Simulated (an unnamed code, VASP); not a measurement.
# GePt: VASP beside the unnamed code, part 2 of 2

Aim: how closely do two programs agree when they are given the same cell, functional and k mesh? The structure shown comes from an earlier run, which isn't shown and may have moved the atoms alone.

VASP 6.6.1 and the unnamed code.

So far: Starting point; the unnamed code: elastic constants, PBEsol.

## Step 3: VASP: elastic constants, PBEsol

Level of this step: PBEsol; plane waves and PAW (Ge_d, Pt) (VASP).

The same cell, functional, mesh and smearing now go to VASP, with its own data sets.

Lines of VASP's logs that name or quote its potential files are left out.

File INCAR:

```
SYSTEM = GePt
PREC = Accurate
ENCUT = 500
EDIFF = 1E-08
NELM = 120
ISMEAR = 1
SIGMA = 0.25
LREAL = .FALSE.
ALGO = Normal
GGA = PS
NBANDS = 59
LASPH = .TRUE.
LORBIT = 11
LWAVE = .FALSE.
LCHARG = .FALSE.
ISIF = 3
IBRION = 6
NFREE = 2
POTIM = 0.015
NSW = 1
GGA_COMPAT = .FALSE.
KPAR = 2
```

File POSCAR:

```
GePt
1.0
    5.7506844054      0.0000000000      0.0000000000
    0.0000000000      3.6987047085      0.0000000000
    0.0000000000      0.0000000000      6.0912268541
Ge Pt
4 4
Direct
    0.1860881322      0.2500000000      0.5874378220
    0.3139118678      0.7500000000      0.0874378220
    0.6860881322      0.2500000000      0.9125621780
    0.8139118678      0.7500000000      0.4125621780
    0.0016684537      0.2500000000      0.1918511903
    0.4983315463      0.7500000000      0.6918511903
    0.5016684537      0.2500000000      0.3081488097
    0.9983315463      0.7500000000      0.8081488097
```

File KPOINTS:

```
Automatic mesh
0
Gamma
2 4 2
0 0 0
```

The projector-augmented-wave data sets are Ge_d and Pt (PBE family, release 64).

Launch:

```
> mpirun -np 2 vasp_std
```

Numbers of over 12 decimals in the logs are rounded to 6 here.

Log:

```text
[banner, memory and clock lines left out]
running    2 mpi-ranks, on    1 nodes
 distrk:  each k-point on    1 cores,    2 groups
 distr:  one band on    1 cores,    1 groups

 POSCAR found type information on POSCAR GePt
 POSCAR found :  2 types and       8 ions
|                                                                             |
|               ----> ADVICE to this user running VASP <----                  |
|                                                                             |
|     You enforced a specific xc type in the INCAR file but a different       |
|     [... a line on the potential file left out ...]
|     I HOPE YOU KNOW WHAT YOU ARE DOING!                                     |
|                                                                             |

 LDA part: xc-table for (Slater+PW92), standard interpolation
 POSCAR, INCAR and KPOINTS ok, starting setup
 FFT: planning ... GRIDC
 FFT: planning ... GRID_SOFT
 FFT: planning ... GRID
 WAVECAR not read
 entering main loop
       N       E                     dE             d eps       ncg     rms          rms(c)
DAV:   1     0.121274245598E+04    0.12127E+04   -0.39922E+04  1915   0.408E+03
DAV:   2     0.186033286290E+03   -0.10267E+04   -0.97568E+03  1416   0.110E+03
DAV:   3    -0.351139687192E+02   -0.22115E+03   -0.20781E+03  1515   0.245E+02
DAV:   4    -0.531690783504E+02   -0.18055E+02   -0.17468E+02  1674   0.791E+01
DAV:   5    -0.537619799250E+02   -0.59290E+00   -0.58950E+00  1613   0.147E+01    0.224E+01
DAV:   6    -0.518252681809E+02    0.19367E+01   -0.76456E+00  1649   0.132E+01    0.101E+01
DAV:   7    -0.515926146910E+02    0.23265E+00   -0.65245E-01  1802   0.696E+00    0.520E+00
DAV:   8    -0.515278511376E+02    0.64764E-01   -0.15632E-01  1813   0.214E+00    0.651E-01
DAV:   9    -0.515257779551E+02    0.20732E-02   -0.15028E-02  1786   0.120E+00    0.353E-01
DAV:  10    -0.515252246188E+02    0.55334E-03   -0.33040E-03  1912   0.594E-01    0.710E-02
DAV:  11    -0.515252071494E+02    0.17469E-04   -0.26742E-04  1532   0.118E-01    0.251E-02
DAV:  12    -0.515252095746E+02   -0.24252E-05   -0.20779E-05  1909   0.410E-02    0.852E-03
DAV:  13    -0.515252085518E+02    0.10228E-05   -0.13318E-06  1951   0.728E-03    0.312E-03
DAV:  14    -0.515252082691E+02    0.28268E-06   -0.13301E-07  1426   0.195E-03    0.903E-04
DAV:  15    -0.515252081335E+02    0.13561E-06   -0.13062E-08   863   0.125E-03    0.189E-04
DAV:  16    -0.515252081146E+02    0.18859E-07   -0.95148E-09   830   0.481E-04    0.711E-05
DAV:  17    -0.515252081196E+02   -0.49695E-08   -0.17442E-09   771   0.340E-04
   1 F= -.51525208E+02 E0= -.51537633E+02  d E =0.372734E-01
[... from here on, the cycles between the ionic steps are left out ...]
   2 F= -.51500842E+02 E0= -.51512717E+02  d E =0.356272E-01
  17 F= -.51524381E+02 E0= -.51536806E+02  d E =0.372760E-01
  18 F= -.51524137E+02 E0= -.51536598E+02  d E =0.373810E-01
  19 F= -.51523995E+02 E0= -.51536387E+02  d E =0.371770E-01
  20 F= -.51524064E+02 E0= -.51536486E+02  d E =0.372651E-01
  21 F= -.51524041E+02 E0= -.51536441E+02  d E =0.372015E-01
  22 F= -.51524572E+02 E0= -.51536995E+02  d E =0.372716E-01
  23 F= -.51524572E+02 E0= -.51536995E+02  d E =0.372716E-01
  24 F= -.51524122E+02 E0= -.51536470E+02  d E =0.370425E-01
 Finite differences progress:
  Degree of freedom:  12/ 12
  Displacement:        1/  2
  Total:              23/ 24
 bond charge predicted
       N       E                     dE             d eps       ncg     rms          rms(c)
DAV:   1    -0.515179562239E+02    0.61659E-02   -0.49037E+00  1632   0.567E+00    0.211E-01
DAV:   2    -0.515246059061E+02   -0.66497E-02   -0.69655E-02  2082   0.141E+00    0.159E-01
DAV:   3    -0.515244052667E+02    0.20064E-03   -0.16647E-03  1591   0.196E-01    0.124E-01
DAV:   4    -0.515240828574E+02    0.32241E-03   -0.11380E-03  1884   0.139E-01    0.305E-02
DAV:   5    -0.515240888745E+02   -0.60170E-05   -0.10756E-04  2221   0.866E-02    0.225E-02
DAV:   6    -0.515240770398E+02    0.11835E-04   -0.21917E-05  1570   0.255E-02    0.117E-02
DAV:   7    -0.515240737695E+02    0.32703E-05   -0.12826E-05  1797   0.197E-02    0.266E-03
DAV:   8    -0.515240737508E+02    0.18705E-07   -0.94043E-07  2064   0.679E-03    0.930E-04
DAV:   9    -0.515240737563E+02   -0.54315E-08   -0.62060E-08  1362   0.308E-03
  25 F= -.51524074E+02 E0= -.51536524E+02  d E =0.373493E-01
 Finite differences progress:
  Degree of freedom:  12/ 12
  Displacement:        2/  2
  Total:              24/ 24
```

Hardware: 2 MPI ranks of Intel Xeon Platinum 8375C at 2.90GHz (Ice Lake), shared host.

OUTCAR, selected parts (step 3):

```text
ion  position               nearest neighbor table
   1  0.186  0.250  0.587-   7 2.49   8 2.53   8 2.53   5 2.63   6 2.65   6 2.65
   2  0.314  0.750  0.087-   8 2.49   7 2.53   7 2.53   6 2.63   5 2.65   5 2.65
   3  0.686  0.250  0.913-   5 2.49   6 2.53   6 2.53   7 2.63   8 2.65   8 2.65
   4  0.814  0.750  0.413-   6 2.49   5 2.53   5 2.53   8 2.63   7 2.65   7 2.65
   5  0.002  0.250  0.192-   3 2.49   4 2.53   4 2.53   1 2.63   2 2.65   2 2.65   7 2.96   7 2.96
                             8 2.98   8 2.98
   6  0.498  0.750  0.692-   4 2.49   3 2.53   3 2.53   2 2.63   1 2.65   1 2.65   8 2.96   8 2.96
                             7 2.98   7 2.98
   7  0.502  0.250  0.308-   1 2.49   2 2.53   2 2.53   3 2.63   4 2.65   4 2.65   5 2.96   5 2.96
                             6 2.98   6 2.98
   8  0.998  0.750  0.808-   2 2.49   1 2.53   1 2.53   4 2.63   3 2.65   3 2.65   6 2.96   6 2.96
                             5 2.98   5 2.98

  LATTYP: Found a simple orthorhombic cell.
 ALAT       =     3.6987047085
 B/A-ratio  =     1.5547833251
 C/A-ratio  =     1.6468540568

 Subroutine GETGRP returns: Found  8 space group operations
 (whereof  2 operations were pure point group operations)

The static configuration has the point symmetry S_2 .
 The point group associated with its full space group is D_2h.

 Found     12 irreducible k-points:

   k-points           NKPTS =     12   k-points in BZ     NKDIM =     12   number of bands    NBANDS=     59

   dimension x,y,z NGX =    42 NGY =   28 NGZ =   48
   dimension x,y,z NGXF=    84 NGYF=   56 NGZF=   96

   ENCUT  =  500.0 eV  36.75 Ry    6.06 a.u.  10.48  6.74 11.11*2*pi/ulx,y,z

   NELECT =      96.0000    total number of electrons

 k-points in reciprocal lattice and weights: Automatic mesh
   0.00000000  0.00000000  0.00000000       0.062
   0.50000000  0.00000000  0.00000000       0.062
   0.00000000  0.25000000  0.00000000       0.125
   0.50000000  0.25000000  0.00000000       0.125
   0.00000000  0.50000000  0.00000000       0.062
   0.50000000  0.50000000  0.00000000       0.062
   0.00000000  0.00000000  0.50000000       0.062
   0.50000000  0.00000000  0.50000000       0.062
   0.00000000  0.25000000  0.50000000       0.125
   0.50000000  0.25000000  0.50000000       0.125
   0.00000000  0.50000000  0.50000000       0.062
   0.50000000  0.50000000  0.50000000       0.062

 average (electrostatic) potential at core
       1 -69.8961       2 -69.8975       3 -69.8975       4 -69.8936       5 -64.9589
       6 -64.9641       7 -64.9636       8 -64.9657

 E-fermi :   9.8872

 k-point     1 :       0.0000    0.0000    0.0000
  band No.  band energies     occupation
    ...
     44       6.8970      2.00000
     45       7.1024      2.00000
     46       8.0899      2.00000
     47       8.1465      2.00000
     48       8.5869      2.00000
     49      10.2128     -0.06925
     50      10.4921     -0.00329
     51      12.5821     -0.00000
     52      12.8260     -0.00000
     53      12.9178     -0.00000
    ...

 k-point     2 :       0.5000    0.0000    0.0000
  band No.  band energies     occupation
    ...
     44       6.9394      2.00000
     45       7.1037      2.00000
     46       7.1113      2.00000
     47       9.5433      2.06526
     48       9.5541      2.06784
     49      10.8847     -0.00000
     50      10.8926     -0.00000
     51      11.8457     -0.00000
     52      11.8565     -0.00000
     53      13.6145     -0.00000
    ...

 k-point     3 :       0.0000    0.2500    0.0000
  band No.  band energies     occupation
    ...
     44       7.1280      2.00000
     45       7.1929      2.00000
     46       8.4670      2.00000
     47       8.5370      2.00000
     48       8.9534      2.00000
     49      10.0655      0.07118
     50      10.3804     -0.01745
     51      10.6594     -0.00011
     52      11.6099     -0.00000
     53      11.8482     -0.00000
    ...

   1 f  =    7.707262 THz    48.426157 2PiTHz  257.086594 cm-1    31.874661 meV
             X         Y         Z           dx          dy          dz
      1.070134  0.924676  3.578217    -0.410781   -0.000000    0.246325
      1.805208  2.774029  0.532604    -0.410781    0.000000   -0.246325
      3.945476  0.924676  5.558623     0.410781   -0.000000    0.246325
      4.680550  2.774029  2.513010     0.410781    0.000000   -0.246325
      0.009595  0.924676  1.168609    -0.143154   -0.000000   -0.009484
      2.865747  2.774029  4.214223    -0.143154    0.000000    0.009484
      2.884937  0.924676  1.877004     0.143154   -0.000000   -0.009484
      5.741090  2.774029  4.922618     0.143154   -0.000000    0.009484

   2 f  =    7.335753 THz    46.091894 2PiTHz  244.694375 cm-1    30.338222 meV
             X         Y         Z           dx          dy          dz
      1.070134  0.924676  3.578217    -0.187252    0.000000    0.447422
      1.805208  2.774029  0.532604    -0.187252    0.000000   -0.447422
      3.945476  0.924676  5.558623    -0.187252   -0.000000   -0.447422
      4.680550  2.774029  2.513010    -0.187252   -0.000000    0.447422
      0.009595  0.924676  1.168609     0.114344    0.000000   -0.040940
      2.865747  2.774029  4.214223     0.114344    0.000000    0.040940
      2.884937  0.924676  1.877004     0.114344    0.000000    0.040940
      5.741090  2.774029  4.922618     0.114344   -0.000000   -0.040940

   3 f  =    6.855322 THz    43.073255 2PiTHz  228.668912 cm-1    28.351319 meV
             X         Y         Z           dx          dy          dz
      1.070134  0.924676  3.578217     0.322012    0.000000   -0.312246
      1.805208  2.774029  0.532604    -0.322012   -0.000000   -0.312246
      3.945476  0.924676  5.558623    -0.322012    0.000000   -0.312246
      4.680550  2.774029  2.513010     0.322012   -0.000000   -0.312246
      0.009595  0.924676  1.168609     0.112042    0.000000    0.190413
      2.865747  2.774029  4.214223    -0.112042    0.000000    0.190413
      2.884937  0.924676  1.877004    -0.112042    0.000000    0.190413
      5.741090  2.774029  4.922618     0.112042   -0.000000    0.190413

   4 f  =    6.445586 THz    40.498810 2PiTHz  215.001599 cm-1    26.656789 meV
             X         Y         Z           dx          dy          dz
      1.070134  0.924676  3.578217     0.363980    0.000000   -0.274107
      1.805208  2.774029  0.532604    -0.363980    0.000000   -0.274107
      3.945476  0.924676  5.558623     0.363980    0.000000    0.274107
      4.680550  2.774029  2.513010    -0.363980    0.000000    0.274107
      0.009595  0.924676  1.168609    -0.024312   -0.000000   -0.204433
      2.865747  2.774029  4.214223     0.024312   -0.000000   -0.204433
      2.884937  0.924676  1.877004    -0.024312   -0.000000    0.204433
      5.741090  2.774029  4.922618     0.024312   -0.000000    0.204433

   5 f  =    5.996197 THz    37.675216 2PiTHz  200.011600 cm-1    24.798267 meV
             X         Y         Z           dx          dy          dz
      1.070134  0.924676  3.578217     0.282833    0.000000    0.366780
      1.805208  2.774029  0.532604     0.282833   -0.000000   -0.366780
      3.945476  0.924676  5.558623    -0.282833    0.000000    0.366780
      4.680550  2.774029  2.513010    -0.282833   -0.000000   -0.366780
      0.009595  0.924676  1.168609    -0.176034    0.000000   -0.067007
      2.865747  2.774029  4.214223    -0.176034   -0.000000    0.067007
      2.884937  0.924676  1.877004     0.176034    0.000000   -0.067007
      5.741090  2.774029  4.922618     0.176034   -0.000000    0.067007

   6 f  =    5.734634 THz    36.031768 2PiTHz  191.286800 cm-1    23.716530 meV
             X         Y         Z           dx          dy          dz
      1.070134  0.924676  3.578217    -0.000000    0.442909   -0.000000
      1.805208  2.774029  0.532604     0.000000   -0.442909   -0.000000
      3.945476  0.924676  5.558623     0.000000    0.442909   -0.000000
      4.680550  2.774029  2.513010     0.000000   -0.442909    0.000000
      0.009595  0.924676  1.168609    -0.000000    0.232017    0.000000
      2.865747  2.774029  4.214223     0.000000   -0.232017    0.000000
      2.884937  0.924676  1.877004    -0.000000    0.232017   -0.000000
      5.741090  2.774029  4.922618    -0.000000   -0.232017   -0.000000

   7 f  =    5.365981 THz    33.715455 2PiTHz  178.989869 cm-1    22.191905 meV
             X         Y         Z           dx          dy          dz
      1.070134  0.924676  3.578217     0.000000   -0.476054    0.000000
      1.805208  2.774029  0.532604    -0.000000   -0.476054    0.000000
      3.945476  0.924676  5.558623     0.000000    0.476054   -0.000000
      4.680550  2.774029  2.513010    -0.000000    0.476054   -0.000000
      0.009595  0.924676  1.168609     0.000000   -0.152882   -0.000000
      2.865747  2.774029  4.214223     0.000000   -0.152882   -0.000000
      2.884937  0.924676  1.877004     0.000000    0.152882   -0.000000
      5.741090  2.774029  4.922618     0.000000    0.152882    0.000000

   8 f  =    5.329994 THz    33.489338 2PiTHz  177.789450 cm-1    22.043073 meV
             X         Y         Z           dx          dy          dz
      1.070134  0.924676  3.578217    -0.000000    0.426816   -0.000000
      1.805208  2.774029  0.532604     0.000000    0.426816   -0.000000
      3.945476  0.924676  5.558623    -0.000000    0.426816    0.000000
      4.680550  2.774029  2.513010     0.000000    0.426816    0.000000
      0.009595  0.924676  1.168609    -0.000000   -0.260438    0.000000
      2.865747  2.774029  4.214223    -0.000000   -0.260438    0.000000
      2.884937  0.924676  1.877004    -0.000000   -0.260438   -0.000000
      5.741090  2.774029  4.922618     0.000000   -0.260438   -0.000000

   9 f  =    5.128362 THz    32.222452 2PiTHz  171.063758 cm-1    21.209193 meV
             X         Y         Z           dx          dy          dz
      1.070134  0.924676  3.578217    -0.000000    0.485980   -0.000000
      1.805208  2.774029  0.532604     0.000000   -0.485980   -0.000000
      3.945476  0.924676  5.558623     0.000000   -0.485980    0.000000
      4.680550  2.774029  2.513010     0.000000    0.485980    0.000000
      0.009595  0.924676  1.168609    -0.000000   -0.117573    0.000000
      2.865747  2.774029  4.214223     0.000000    0.117573    0.000000
      2.884937  0.924676  1.877004     0.000000    0.117573   -0.000000
      5.741090  2.774029  4.922618    -0.000000   -0.117573   -0.000000

  10 f  =    4.961631 THz    31.174849 2PiTHz  165.502204 cm-1    20.519649 meV
             X         Y         Z           dx          dy          dz
      1.070134  0.924676  3.578217     0.261452    0.000000    0.415385
      1.805208  2.774029  0.532604    -0.261452    0.000000    0.415385
      3.945476  0.924676  5.558623     0.261452    0.000000   -0.415385
      4.680550  2.774029  2.513010    -0.261452    0.000000   -0.415385
      0.009595  0.924676  1.168609     0.018233   -0.000000   -0.093625
      2.865747  2.774029  4.214223    -0.018233   -0.000000   -0.093625
      2.884937  0.924676  1.877004     0.018233   -0.000000    0.093625
      5.741090  2.774029  4.922618    -0.018233   -0.000000    0.093625

  11 f  =    4.510923 THz    28.342965 2PiTHz  150.468194 cm-1    18.655670 meV
             X         Y         Z           dx          dy          dz
      1.070134  0.924676  3.578217    -0.365741    0.000000   -0.194615
      1.805208  2.774029  0.532604    -0.365741   -0.000000    0.194615
      3.945476  0.924676  5.558623    -0.365741    0.000000    0.194615
      4.680550  2.774029  2.513010    -0.365741    0.000000   -0.194615
    [... 145 further lines ...]
      2.884937  0.924676  1.877004    -0.000067   -0.000000    0.427040
      5.741090  2.774029  4.922618     0.000067   -0.000000    0.427040

 ELASTIC MODULI CONTR FROM IONIC RELAXATION (kBar)
 Direction    XX          YY          ZZ          XY          YZ          ZX
 --------------------------------------------------------------------------------
 XX        -257.4633    -14.8593   -315.1748      0.0000      0.0000      0.0000
 YY         -14.8593   -347.5981     75.4587      0.0000      0.0000      0.0000
 ZZ        -315.1748     75.4587   -413.0463      0.0000      0.0000      0.0000
 XY           0.0000      0.0000      0.0000    -34.3717     -0.0000     -0.0000
 YZ           0.0000      0.0000      0.0000      0.0000   -214.4664     -0.0000
 ZX           0.0000      0.0000      0.0000     -0.0000     -0.0000    -66.5090
 --------------------------------------------------------------------------------

 TOTAL ELASTIC MODULI (kBar)
 Direction    XX          YY          ZZ          XY          YZ          ZX
 --------------------------------------------------------------------------------
 XX        2562.8895   1359.5470   1272.6119      0.0000      0.0000      0.0000
 YY        1359.5470   2262.1193   1268.2554      0.0000      0.0000      0.0000
 ZZ        1272.6119   1268.2554   2355.7468      0.0000      0.0000      0.0000
 XY           0.0000      0.0000      0.0000    694.8108     -0.0000     -0.0000
 YZ           0.0000      0.0000      0.0000      0.0000    817.2987     -0.0000
 ZX           0.0000      0.0000      0.0000     -0.0000     -0.0000    887.8271
 --------------------------------------------------------------------------------

 total charge
# of ion       s       p       d       tot
------------------------------------------
    1        1.121   1.136  10.101  12.358
    2        1.121   1.136  10.101  12.358
    3        1.121   1.136  10.101  12.358
    4        1.121   1.136  10.101  12.358
    5        0.655   0.628   8.173   9.456
    6        0.655   0.628   8.173   9.456
    7        0.655   0.628   8.173   9.456
    8        0.655   0.628   8.173   9.456
--------------------------------------------------
tot          7.102   7.056  73.097  87.255

[... 3 further parts left out ...]
```

The last energy, forces, stress and levels in OUTCAR belong to the last displaced cell, not to the cell of POSCAR. The k-mesh is coarse for a metal.

Levels, forces or a CONTCAR printed for this step are those of its last displaced cell, not of the structure at rest.

## Step 4: Comparison

Known differences besides the potentials themselves: the data sets hold 128 valence electrons in the unnamed code (on its default PAW (the set named soft_2) files) and 96 in VASP; the cutoff is 420 eV in the unnamed code and 500 eV in VASP; the unnamed code makes its cores anew for this functional, VASP keeps those of its PBE data sets; VASP takes each elastic constant from one size of strain, the unnamed code from those that its log lists. Total energies have different zeros and are not compared.

Compared:

| quantity | unnamed code | VASP | difference |
| --- | --- | --- | --- |
| C11 (GPa) | 250.3 | 256.3 | -2.33 % |
| C22 (GPa) | 223.7 | 226.2 | -1.10 % |
| C33 (GPa) | 233.6 | 235.6 | -0.82 % |
| C12 (GPa) | 135.0 | 135.9 | -0.67 % |
| C13 (GPa) | 126.0 | 127.3 | -0.99 % |
| C23 (GPa) | 125.6 | 126.8 | -1.00 % |
| C44 (GPa) | 81.5 | 81.7 | -0.28 % |
| C55 (GPa) | 87.9 | 88.8 | -0.96 % |
| C66 (GPa) | 68.7 | 69.5 | -1.14 % |

## Step 5: Summary of results

| Item | Value |
| --- | --- |
| difference in C11 (elastic constants, PBEsol) | -2.3 % |

The difference in C11 is -2.3 % (elastic constants, PBEsol), within the 5 % picked in this series as the mark of a large difference. The data sets hold unlike numbers of valence electrons (128 in the unnamed code and 96 in VASP), so part of the differences may come from the potentials. How closely two codes agree says nothing of how well the functional describes the real material.

[Lines on the potential files, build, host, timing and source positions are cut from VASP's logs without a mark.]

[Logs are printed without paths, hosts, clocks, repeated set-up lines and the standing remarks that a program may print on its own settings, such as how far it seeks lower states.]

[Hosts, paths, dates, database ids (printed as entryN), source tags and the programs' standing remarks are cut or masked in the printed files.]

[VASP runs that did not converge can be left out without a line of their own.]
